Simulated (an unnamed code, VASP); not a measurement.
## ZrO2 in two plane-wave programs

Wanted: the spread between two codes on one cell, functional and k mesh. The structure shown is the end of the unnamed-code relaxation below.

Main program and level: unnamed code; plane waves, with VASP 6.6.1 beside it; PBEsol.

## Step 1: The starting structure

It takes space group P4_2/nmc (No. 137, tetragonal). Conventional cell: a = 3.577 Å, b = 3.577 Å, c = 5.282 Å, α = 90.00°, β = 90.00°, γ = 90.00°. Zr has 8 O at 2.06 to 2.41 Å nearest. Nearest to O lie 4 Zr at 2.06 to 2.41 Å. Farther neighbours and most contacts between anions are not listed.

## Step 2: unnamed code: relaxation, PBEsol

The unnamed code runs on its PAW soft_1 files.

This run makes the geometry at which the two programs are then compared.

input.yaml

```yaml
crystal:
  lattice:
    - [3.566516805, 0.0, 0.0]
    - [0.0, 3.566516805, 0.0]
    - [0.0, 0.0, 5.28210162]
  atoms:
    - { symbol: Zr, position: [0.0, 0.0, 0.0] }
    - { symbol: Zr, position: [0.5, 0.5, 0.5] }
    - { symbol: O, position: [0.0, 0.5, 0.2012016] }
    - { symbol: O, position: [0.0, 0.5, 0.7012016] }
    - { symbol: O, position: [0.5, 0.0, 0.2987984] }
    - { symbol: O, position: [0.5, 0.0, 0.7987984] }
kpoints:
  mp_grid: { grid: [8, 8, 5] }
scf:
  occupations: { method: fermi_dirac, width: 0.02 }
hamiltonian:
  xc: pbesol
  pseudopotentials: { kind: paw, paw: { folder: soft_1 }, xc_functional: pbe }
basis:
  ecutwfc: 600
output:
  forces: true
  stress: true
relax:
  f_tol: 0.005
  max_steps: 70
  cell: { stress_tol: 0.02, p_target: 0, fix: [c, alpha, beta, gamma] }
```

Launch:

```sh
$ dft run input.yaml --threads 4 --pin off --max-ram 10240MiB --backend cpu --events-out ev --progress --plain --runs-dir out
```

Numbers of over 12 decimals in the logs are rounded to 6 here.

The log of the run:

```text
Engine: dft, x86_64-unknown-linux-gnu
Pseudopotentials: kind: paw
Pseudopotential: Zr, paw, valence charge 12, recommended cutoff 420 eV (normal), soft_1/Zr.paw
Pseudopotential: O, paw, valence charge 6, recommended cutoff 420 eV (normal), soft_1/O.paw
Functional definition: PBEsol
  exchange = pbesol_x
  correlation = pbesol_c
Crystal: 6 atoms, lattice volume = 67.189 Å³
Basis set: ecut = 600 eV, 2245 PW (Γ), exchange–correlation on 60×60×90 points (8 copies of the dense FFT grid, shifted against one another)
Bands: 30, of which v1, the nominal top of the filled ones, is band 24 counted from 1 (23 counted from 0)
Symmetry: 16 space group operations
Space group: P42/nmc (ITA 137), of the structure as read, at distance tolerance 4.1e-5 Å
k-points: 45 of 320
Non-local potential: Zr, projectors of the file, l = 0: 3, l = 1: 2, l = 2: 2, l = 3: 1
Non-local potential: O, projectors of the file, l = 0: 2, l = 1: 2, l = 2: 1
PAW form: soft (Blöchl's): semilocal exchange-correlation on the pseudo side does not see the compensation charge
PAW frozen core: Zr, regenerated for the run's functional, and the local potential with it (the file was generated under x = pbe(κ = 0.804, μ = 0.219515), c = pbe(β = 0.066725))
PAW frozen core: O, regenerated for the run's functional, and the local potential with it (the file was generated under x = pbe(κ = 0.804, μ = 0.219515), c = pbe(β = 0.066725))
PAW one-centre angular grid: Zr, 590 points (default); XC on 64 Gauss nodes
PAW one-centre angular grid: O, 110 points (default); XC on 64 Gauss nodes
Initial density: superposition of atomic densities (chi_scale 0.1, normalization cell, long waves kept (reshape's long-wave potential 0.00 eV rms))
Initial wavefunctions: pseudopotential atomic-orbital guess
Functional: x = pbesol(κ = 0.804, μ = 0.123457), c = pbesol(β = 0.046)
SCF iter   1: F=—  HF=-10511.565949 eV  |F-HF|=—  |Δ(HF+E_count)|=         —  Δρ=5.32e-2  dr2=1.57e0  ethr=3.10e-3  ⟨swp⟩=6.0  Hψ=5599  notcnv=0
preconditioner: auto → Resta (q_TF=auto, 2.580 Å⁻¹)  ε∞=4.2  [insulator: Δε(μ)=4.064 eV  Ē_g=16.806 eV  σ=0.020 eV  W_gap=1.00  n_scr=20 (ndim 8)  ℏωp=30.0 eV  f_vac=0.000  D(μ)=0.00/eV (n_scr^D=0)  ε∞_Penn≈4.2]
SCF iter   2: F=—  HF=-10511.469407 eV  |F-HF|=—  |Δ(HF+E_count)|=   9.65e-2  Δρ=3.16e-2  dr2=4.81e-1  ethr=3.10e-3  ⟨swp⟩=2.0  Hψ=1833  notcnv=0  defer=39
SCF iter   3: F=—  HF=-10511.459255 eV  |F-HF|=—  |Δ(HF+E_count)|=   1.02e-2  Δρ=1.47e-2  dr2=1.54e-1  ethr=1.00e-3  ⟨swp⟩=2.1  Hψ=2038  notcnv=0  defer=90
SCF iter   4: F=—  HF=-10511.430356 eV  |F-HF|=—  |Δ(HF+E_count)|=   2.89e-2  Δρ=3.01e-3  dr2=5.48e-3  ethr=3.20e-4  ⟨swp⟩=2.0  Hψ=2159  notcnv=0  defer=90
SCF iter   5: F=—  HF=-10511.433436 eV  |F-HF|=—  |Δ(HF+E_count)|=   3.08e-3  Δρ=6.19e-4  dr2=2.32e-4  ethr=1.14e-5  ⟨swp⟩=2.0  Hψ=1973  notcnv=0  defer=90
SCF iter   6: F=—  HF=-10511.433604 eV  |F-HF|=—  |Δ(HF+E_count)|=   1.68e-4  Δρ=1.45e-4  dr2=1.15e-5  ethr=4.84e-7  ⟨swp⟩=2.0  Hψ=1962  notcnv=0  defer=90
SCF iter   7: F=—  HF=-10511.433638 eV  |F-HF|=—  |Δ(HF+E_count)|=   3.41e-5  Δρ=1.42e-5  dr2=8.06e-8  ethr=2.08e-10  ⟨swp⟩=4.0  Hψ=6452  notcnv=0
SCF iter   8: F=-10511.433639 eV  HF=-10511.433639 eV  |F-HF|=8.91e-10  |Δ(HF+E_count)|=   1.85e-7  Δρ=1.64e-6  dr2=1.02e-9  ethr=1.68e-10  ⟨swp⟩=2.3  Hψ=4551  notcnv=0
SCF 1 converged in 8 iterations: F = -10511.433639 eV  dr2 = 1.02e-9
  greatest PAW one-centre occupation: 0.996 electrons in one spin orbital (limit 2), on the Zr atom at site 1 (counted from 0), in its partial waves of l = 0
relax step   1: F+E_penalty+E_count = -10511.43363862 eV  Δ(F+E_penalty+E_count) = +0.000e0 eV  max|allowed force component| = 1.342e-1 eV/Å  Δτ_max = 0.0000 Å  P = -1.896 GPa  Ω = 67.189 Å³  fix = [c, alpha, beta, gamma]  reactions: c -7.276 GPa  (8 SCF iters, dr2 threshold 1.00e-7 eV, accepted)
[...]
relax step   2: F+E_penalty+E_count = -10511.43916213 eV  Δ(F+E_penalty+E_count) = -5.524e-3 eV  max|allowed force component| = 9.852e-2 eV/Å  Δτ_max = 0.0121 Å  P = -2.884 GPa  Ω = 67.626 Å³  energy of the carried Pulay correction = -3.786e-5 eV  fix = [c, alpha, beta, gamma]  reactions: c -6.951 GPa  (5 SCF iters, dr2 threshold 6.00e-7 eV, accepted)
[...]
relax step   3: F+E_penalty+E_count = -10511.44280628 eV  Δ(F+E_penalty+E_count) = -3.644e-3 eV  max|allowed force component| = 2.083e-2 eV/Å  Δτ_max = 0.0155 Å  P = -2.166 GPa  Ω = 67.650 Å³  energy of the carried Pulay correction = -3.994e-5 eV  fix = [c, alpha, beta, gamma]  reactions: c -5.652 GPa  (5 SCF iters, dr2 threshold 6.00e-7 eV, accepted)
[...]
relax step   4: F+E_penalty+E_count = -10511.44302974 eV  Δ(F+E_penalty+E_count) = -2.235e-4 eV  max|allowed force component| = 1.410e-3 eV/Å  Δτ_max = 0.0034 Å  P = -1.735 GPa  Ω = 67.582 Å³  energy of the carried Pulay correction = -3.407e-5 eV  fix = [c, alpha, beta, gamma]  reactions: c -5.244 GPa  (4 SCF iters, dr2 threshold 4.46e-7 eV, accepted)
[...]
relax step   5: F+E_penalty+E_count = -10511.44306230 eV  Δ(F+E_penalty+E_count) = -3.256e-5 eV  max|allowed force component| = 1.382e-3 eV/Å  Δτ_max = 0.0000 Å  P = -1.735 GPa  Ω = 67.582 Å³  fix = [c, alpha, beta, gamma]  reactions: c -5.244 GPa  stress off target by 1.97e-2 GPa on what of the cell is left free  SCF on the basis re-selected at this cell (its energy is not comparable with the rows above)  (5 SCF iters)
basis re-selected at this cell: Δ(F+E_penalty+E_count) = -3.256e-5 eV, ΔP = +0.000 GPa vs the last step (what re-selecting the basis moved, of the pressure what is left beyond the Pulay correction that the steps carried, after the strain that the cell walked since its last selection, with what the two solves' SCF thresholds leave and, on support functions, any second-order correction that the steps lacked; it is no m [...]
SCF converged after 5 iterations
Free energy (F): -10511.443062 eV
Harris-Foulkes:  -10511.443062 eV  (|F-HF|=1.82e-12)
Internal energy: -10511.443062 eV  (E = F + TS)
E sigma→0 (E₀):  -10511.443062 eV
Fermi energy:    12.995283 eV
--- Per-component energies (eV) ---
  E_band       = -151.606282
  E_kinetic    = 1308.215469
  E_local      = -2292.648138  (includes V_loc(G=0)·N_el)
  E_nonlocal   = 357.958396
  E_hartree    = 784.698382
  E_xc         = -593.606903
  E_vxc        = -732.269409  (∫ρ·V_xc dr)
  E_paw        = -6446.105134  (= ΣΔE_a)
  E_vpaw       = -362.260096  (= ΣTr[D̂ρ^β])
  E_aug_tail   = 0.000753  (compensation charges beyond the density's cutoff)
  E_ewald      = -3630.428482
  E_core_change = 0.472594  (= ΣΔE_core)
  E_smearing   = -0.000000  (= −TS)
  E_closure    = 0.000000  (closes the sum)
  Σ components = -10511.443062   (vs F -10511.443062, Δ=0.00e0)
--- Forces (eV/Å), atoms counted from 1 ---
  atom   1  Zr     0.00000000     0.00000000    -0.00000000
  atom   2  Zr    -0.00000000    -0.00000000     0.00000000
  atom   3  O      0.00000000    -0.00000000     0.00138174
  atom   4  O     -0.00000000     0.00000000     0.00138174
  atom   5  O     -0.00000000     0.00000000    -0.00138174
  atom   6  O      0.00000000     0.00000000    -0.00138174
  max |Σ_I F_I| component: 2.71e-19 eV/Å
--- Stress (GPa, compression-positive) ---
        0.019716      -0.000000      -0.000000
       -0.000000       0.019716       0.000000
       -0.000000       0.000000      -5.244108
  P = ⅓ Tr σ = -1.7349 GPa (-17.349 kbar)
--- Relaxed structure (4 steps of the walk, 4 accepted, 1 SCFs on fresh bases) ---
  F+E_penalty+E_count = -10511.44306230 eV   max|allowed force component| = 1.382e-3 eV/Å   (the final SCF, on the basis selected at the relaxed cell)
  cell:  # Å, volume = 67.5817 Å³
    - [3.576936, 0, 0]
    - [0, 3.576936, 0]
    - [0, 0, 5.28210162]
  atoms:
    - { symbol: Zr, position: [0, 0, 0] }
    - { symbol: Zr, position: [0.5, 0.5, 0.500000] }
    - { symbol: O, position: [0, 0.5, 0.195331] }
    - { symbol: O, position: [0, 0.5, 0.695331] }
    - { symbol: O, position: [0.5, 0, 0.304669] }
    - { symbol: O, position: [0.5, 0, 0.804669] }
```

Together with a second run for the bands (not shown), it took 9.8 s on 4 threads of AMD EPYC 7B13 (Zen 3), shared host.

Reading the cycles: dr2 is the Hartree energy of the density residual (eV), the measure of convergence; HF is the Harris–Foulkes estimate of the energy, which meets the free energy F at convergence.

## Step 3: VASP: single point, PBEsol, pair 1

The same cell, functional, mesh and smearing now go to VASP, with its own data sets.

Lines of VASP's logs that name or quote its potential files are left out.

INCAR

```
SYSTEM = ZrO2
PREC = Accurate
ENCUT = 600
EDIFF = 1E-06
NELM = 120
ISMEAR = -1
SIGMA = 0.02
LREAL = .FALSE.
ALGO = Normal
GGA = PS
NBANDS = 30
LASPH = .TRUE.
LORBIT = 11
LWAVE = .FALSE.
LCHARG = .FALSE.
ISIF = 2
GGA_COMPAT = .FALSE.
EFERMI = MIDGAP
KPAR = 2
```

POSCAR

```
ZrO2
1.0
    3.5769357560      0.0000000000      0.0000000000
    0.0000000000      3.5769357560      0.0000000000
    0.0000000000      0.0000000000      5.2821016200
Zr O
2 4
Direct
    0.0000000000      0.0000000000      0.0000000000
    0.5000000000      0.5000000000      0.5000000000
    0.0000000000      0.5000000000      0.1953308819
    0.0000000000      0.5000000000      0.6953308819
    0.5000000000      0.0000000000      0.3046691181
    0.5000000000      0.0000000000      0.8046691181
```

KPOINTS

```
Automatic mesh
0
Gamma
8 8 5
0 0 0
```

The projector-augmented-wave data sets are Zr_sv and O (PBE family, release 64).

Launch:

```sh
$ mpirun -np 2 vasp_std
```

The log of the run:

```text
[banner, memory and clock lines left out]
running    2 mpi-ranks, on    1 nodes
 distrk:  each k-point on    1 cores,    2 groups
 distr:  one band on    1 cores,    1 groups

 POSCAR found type information on POSCAR ZrO
 POSCAR found :  2 types and       6 ions
|                                                                             |
|               ----> ADVICE to this user running VASP <----                  |
|                                                                             |
|     You enforced a specific xc type in the INCAR file but a different       |
|     [... a line on the potential file left out ...]
|     I HOPE YOU KNOW WHAT YOU ARE DOING!                                     |
|                                                                             |

 LDA part: xc-table for (Slater+PW92), standard interpolation
 POSCAR, INCAR and KPOINTS ok, starting setup
 FFT: planning ... GRIDC
 FFT: planning ... GRID_SOFT
 FFT: planning ... GRID
 WAVECAR not read
 entering main loop
       N       E                     dE             d eps       ncg     rms          rms(c)
DAV:   1     0.479745155933E+03    0.47975E+03   -0.29942E+04  2700   0.183E+03
DAV:   2    -0.379729497811E+02   -0.51772E+03   -0.49883E+03  3484   0.461E+02
DAV:   3    -0.694934836050E+02   -0.31521E+02   -0.31369E+02  3972   0.109E+02
DAV:   4    -0.711047818698E+02   -0.16113E+01   -0.16095E+01  3980   0.198E+01
DAV:   5    -0.711394325840E+02   -0.34651E-01   -0.34649E-01  3470   0.263E+00    0.375E+01
DAV:   6    -0.600160518444E+02    0.11123E+02   -0.58195E+01  3250   0.482E+01    0.161E+01
DAV:   7    -0.600145003265E+02    0.15515E-02   -0.42226E+00  3890   0.120E+01    0.902E+00
DAV:   8    -0.599650553861E+02    0.49445E-01   -0.40428E-01  3332   0.463E+00    0.836E-01
DAV:   9    -0.599598901837E+02    0.51652E-02   -0.88011E-02  3428   0.157E+00    0.537E-01
DAV:  10    -0.599600178485E+02   -0.12766E-03   -0.20865E-02  3164   0.109E+00    0.291E-01
DAV:  11    -0.599598439544E+02    0.17389E-03   -0.37159E-03  3190   0.441E-01    0.147E-01
DAV:  12    -0.599597633655E+02    0.80589E-04   -0.37797E-04  3180   0.136E-01    0.179E-02
DAV:  13    -0.599597664173E+02   -0.30518E-05   -0.38795E-05  3822   0.391E-02    0.123E-02
DAV:  14    -0.599597665186E+02   -0.10131E-06   -0.69712E-07  2010   0.549E-03
   1 F= -.59959767E+02 E0= -.59959767E+02  d E =0.000000E+00
```

OUTCAR, selected parts (step 3):

```text
ion  position               nearest neighbor table
   1  0.000  0.000  0.000-   3 2.06   6 2.06   3 2.06   6 2.06   5 2.41   4 2.41   5 2.41   4 2.41
                             2 3.66   2 3.66   2 3.66   2 3.66   2 3.66   2 3.66   2 3.66   2 3.66
   2  0.500  0.500  0.500-   4 2.06   5 2.06   5 2.06   4 2.06   3 2.41   6 2.41   3 2.41   6 2.41
                             1 3.66   1 3.66   1 3.66   1 3.66   1 3.66   1 3.66   1 3.66   1 3.66
   3  0.000  0.500  0.195-   1 2.06   1 2.06   2 2.41   2 2.41
   4  0.000  0.500  0.695-   2 2.06   2 2.06   1 2.41   1 2.41
   5  0.500  0.000  0.305-   2 2.06   2 2.06   1 2.41   1 2.41
   6  0.500  0.000  0.805-   1 2.06   1 2.06   2 2.41   2 2.41

  LATTYP: Found a simple tetragonal cell.
 ALAT       =     3.5769357560
 C/A-ratio  =     1.4767113475

 Subroutine GETGRP returns: Found 16 space group operations
 (whereof  8 operations were pure point group operations)

The static configuration has the point symmetry D_2d.
 The point group associated with its full space group is D_4h.

 Found     45 irreducible k-points:

   k-points           NKPTS =     45   k-points in BZ     NKDIM =     45   number of bands    NBANDS=     30

   dimension x,y,z NGX =    30 NGY =   30 NGZ =   42
   dimension x,y,z NGXF=    60 NGYF=   60 NGZF=   84

   ENCUT  =  600.0 eV  44.10 Ry    6.64 a.u.   7.14  7.14 10.55*2*pi/ulx,y,z

   NELECT =      48.0000    total number of electrons

 k-points in reciprocal lattice and weights: Automatic mesh
   0.00000000  0.00000000  0.00000000       0.003
   0.12500000  0.00000000  0.00000000       0.013
   0.25000000  0.00000000  0.00000000       0.013
   0.37500000  0.00000000  0.00000000       0.013
   0.50000000  0.00000000  0.00000000       0.006
   0.12500000  0.12500000  0.00000000       0.013
   0.25000000  0.12500000  0.00000000       0.025
   0.37500000  0.12500000  0.00000000       0.025
   0.50000000  0.12500000  0.00000000       0.013
[...]
0.50000000  0.37500000  0.40000000       0.025
   0.50000000  0.50000000  0.40000000       0.006

 average (electrostatic) potential at core
       1 -75.7951       2 -75.7951       3 -67.0290       4 -67.0290       5 -67.0290
       6 -67.0290

 E-fermi :   8.2145

 k-point     1 :       0.0000    0.0000    0.0000
  band No.  band energies     occupation
    ...
     20       4.8446      2.00000
     21       5.2246      2.00000
     22       5.9049      2.00000
     23       6.1024      2.00000
     24       6.1024      2.00000
     25      10.2603      0.00000
     26      10.7019      0.00000
     27      11.4185      0.00000
     28      11.5553      0.00000
     29      12.6885      0.00000
    ...

 k-point     2 :       0.1250    0.0000    0.0000
  band No.  band energies     occupation
    ...
     20       4.7204      2.00000
     21       5.3306      2.00000
     22       5.7989      2.00000
     23       5.9527      2.00000
     24       5.9794      2.00000
     25      10.5292      0.00000
     26      10.8126      0.00000
     27      11.4251      0.00000
     28      11.4343      0.00000
     29      12.7849      0.00000
    ...

 k-point     3 :       0.2500    0.0000    0.0000
  band No.  band energies     occupation
    ...
     20       4.4428      2.00000
     21       5.1546      2.00000
     22       5.3996      2.00000
     23       5.8375      2.00000
     24       6.0243      2.00000
     25      10.8931      0.00000
     26      11.0460      0.00000
     27      11.0874      0.00000
     28      11.4837      0.00000
     29      13.1225      0.00000
    ...

  Total        0.1755454      0.1755454     -2.1264065      0.0000000      0.0000000      0.0000000
  in kB        4.1617016      4.1617016    -50.4112939      0.0000000      0.0000000      0.0000000
  external PRESSURE =     -14.0292969 kB  Pullay stress =       0.0000000 kB

  energy-cutoff  :      600.00
  volume of cell :       67.58
      direct lattice vectors                 reciprocal lattice vectors
     3.576935756  0.000000000  0.000000000     0.279568901  0.000000000  0.000000000
     0.000000000  3.576935756  0.000000000     0.000000000  0.279568901  0.000000000
     0.000000000  0.000000000  5.282101620     0.000000000  0.000000000  0.189318584

 POSITION                                       TOTAL-FORCE (eV/Angst)
 -----------------------------------------------------------------------------------
      0.00000      0.00000      0.00000         0.000000     -0.000000     -0.000000
      1.78847      1.78847      2.64105         0.000000      0.000000     -0.000000
      0.00000      1.78847      1.03176         0.000000     -0.000000      0.035019
      0.00000      1.78847      3.67281        -0.000000      0.000000      0.035019
      1.78847      0.00000      1.60929        -0.000000      0.000000     -0.035019
      1.78847      0.00000      4.25034         0.000000     -0.000000     -0.035019
 -----------------------------------------------------------------------------------
    total drift:                                0.000000     -0.000000      0.000000

  FREE ENERGIE OF THE ION-ELECTRON SYSTEM (eV)
  ---------------------------------------------------
  free  energy   TOTEN  =       -59.9597665186 eV

  energy  without entropy=      -59.9597665186  energy(sigma->0) =      -59.95976652

 total charge
# of ion       s       p       d       tot
------------------------------------------
    1        2.183   6.050   1.410   9.643
    2        2.183   6.050   1.410   9.643
    3        1.557   3.516   0.000   5.074
    4        1.557   3.516   0.000   5.074
    5        1.557   3.516   0.000   5.074
    6        1.557   3.516   0.000   5.074
--------------------------------------------------
tot         10.596  26.165   2.821  39.582

[... 3 further parts left out ...]
```

The run ends at a pressure of -1.40 GPa, with forces up to 0.035 eV/Å.

## Step 4: Differences

Known differences besides the potentials themselves: the unnamed code makes its cores anew for this functional, VASP keeps those of its PBE data sets; the unnamed code's pressure holds a Pulay correction, VASP's none. Total energies have different zeros and are not compared.

The two programs side by side:

```
              quantity  unnamed  VASP  difference
        pressure (GPa)   -1.73  -1.40       -0.33
gap on the k mesh (eV)   4.102  4.092      +0.010
```

The largest component of a force difference here is 34 meV/Å. A gap on the mesh is an upper bound, since the band edges may lie between its points.

## Step 5: unnamed code: relaxation, PBEsol

This run makes the geometry at which the two programs are then compared. The cell compared in this pair holds 68.12 Å³, against 67.58 Å³ for the pair before.

The structure compared here is the end of the unnamed-code relaxation.

input.yaml: that of step 2 with these lines changed.

```diff
@@ -2,5 +2,5 @@
   lattice:
-    - [3.566516805, 0.0, 0.0]
-    - [0.0, 3.566516805, 0.0]
-    - [0.0, 0.0, 5.28210162]
+    - [3.5575557075, 0.0, 0.0]
+    - [0.0, 3.5575557075, 0.0]
+    - [0.0, 0.0, 5.33388693]
   atoms:
```

Launch:

```sh
$ dft run input.yaml --threads 4 --pin off --max-ram 10240MiB --backend cpu --events-out ev --progress --plain --runs-dir out
```

The log of the run:

```text
[...]
Crystal: 6 atoms, lattice volume = 67.507 Å³
Basis set: ecut = 600 eV, 2245 PW (Γ), exchange–correlation on 60×60×90 points (8 copies of the dense FFT grid, shifted against one another)
Bands: 30, of which v1, the nominal top of the filled ones, is band 24 counted from 1 (23 counted from 0)
Symmetry: 16 space group operations
[...]
k-points: 45 of 320
[...]
cell:  # Å, volume = 68.1165 Å³
    - [3.573586, 0, 0.0]
    - [0, 3.573586, 0.0]
    - [0.0, 0.0, 5.33388693]
  atoms:
    - { symbol: Zr, position: [0, 0, 1.372050956520211e-19] }
    - { symbol: Zr, position: [0.500000, 0.500000, 0.500000] }
    - { symbol: O, position: [0, 0.500000, 0.192564] }
    - { symbol: O, position: [0, 0.500000, 0.692564] }
    - { symbol: O, position: [0.500000, 0, 0.307436] }
    - { symbol: O, position: [0.500000, 0, 0.807436] }
[key lines of the parts left out:]
SCF converged after 5 iterations
Free energy (F): -10511.416643 eV
Fermi energy:    12.884782 eV
P = ⅓ Tr σ = -2.4928 GPa (-24.928 kbar)
```

Together with a second run for the bands (not shown), it took 11 s on 4 threads of AMD EPYC 7B13 (Zen 3), shared host.

(Continued in part 2 of 2.)

[Lines on the potential files, build, host, timing and source positions are cut from VASP's logs without a mark.]

[Logs are printed without paths, hosts, clocks, repeated set-up lines and the standing remarks that a program may print on its own settings, such as how far it seeks lower states.]

[Hosts, paths, dates, database ids (printed as entryN), source tags and the programs' standing remarks are cut or masked in the printed files.]

[VASP runs that did not converge can be left out without a line of their own.]
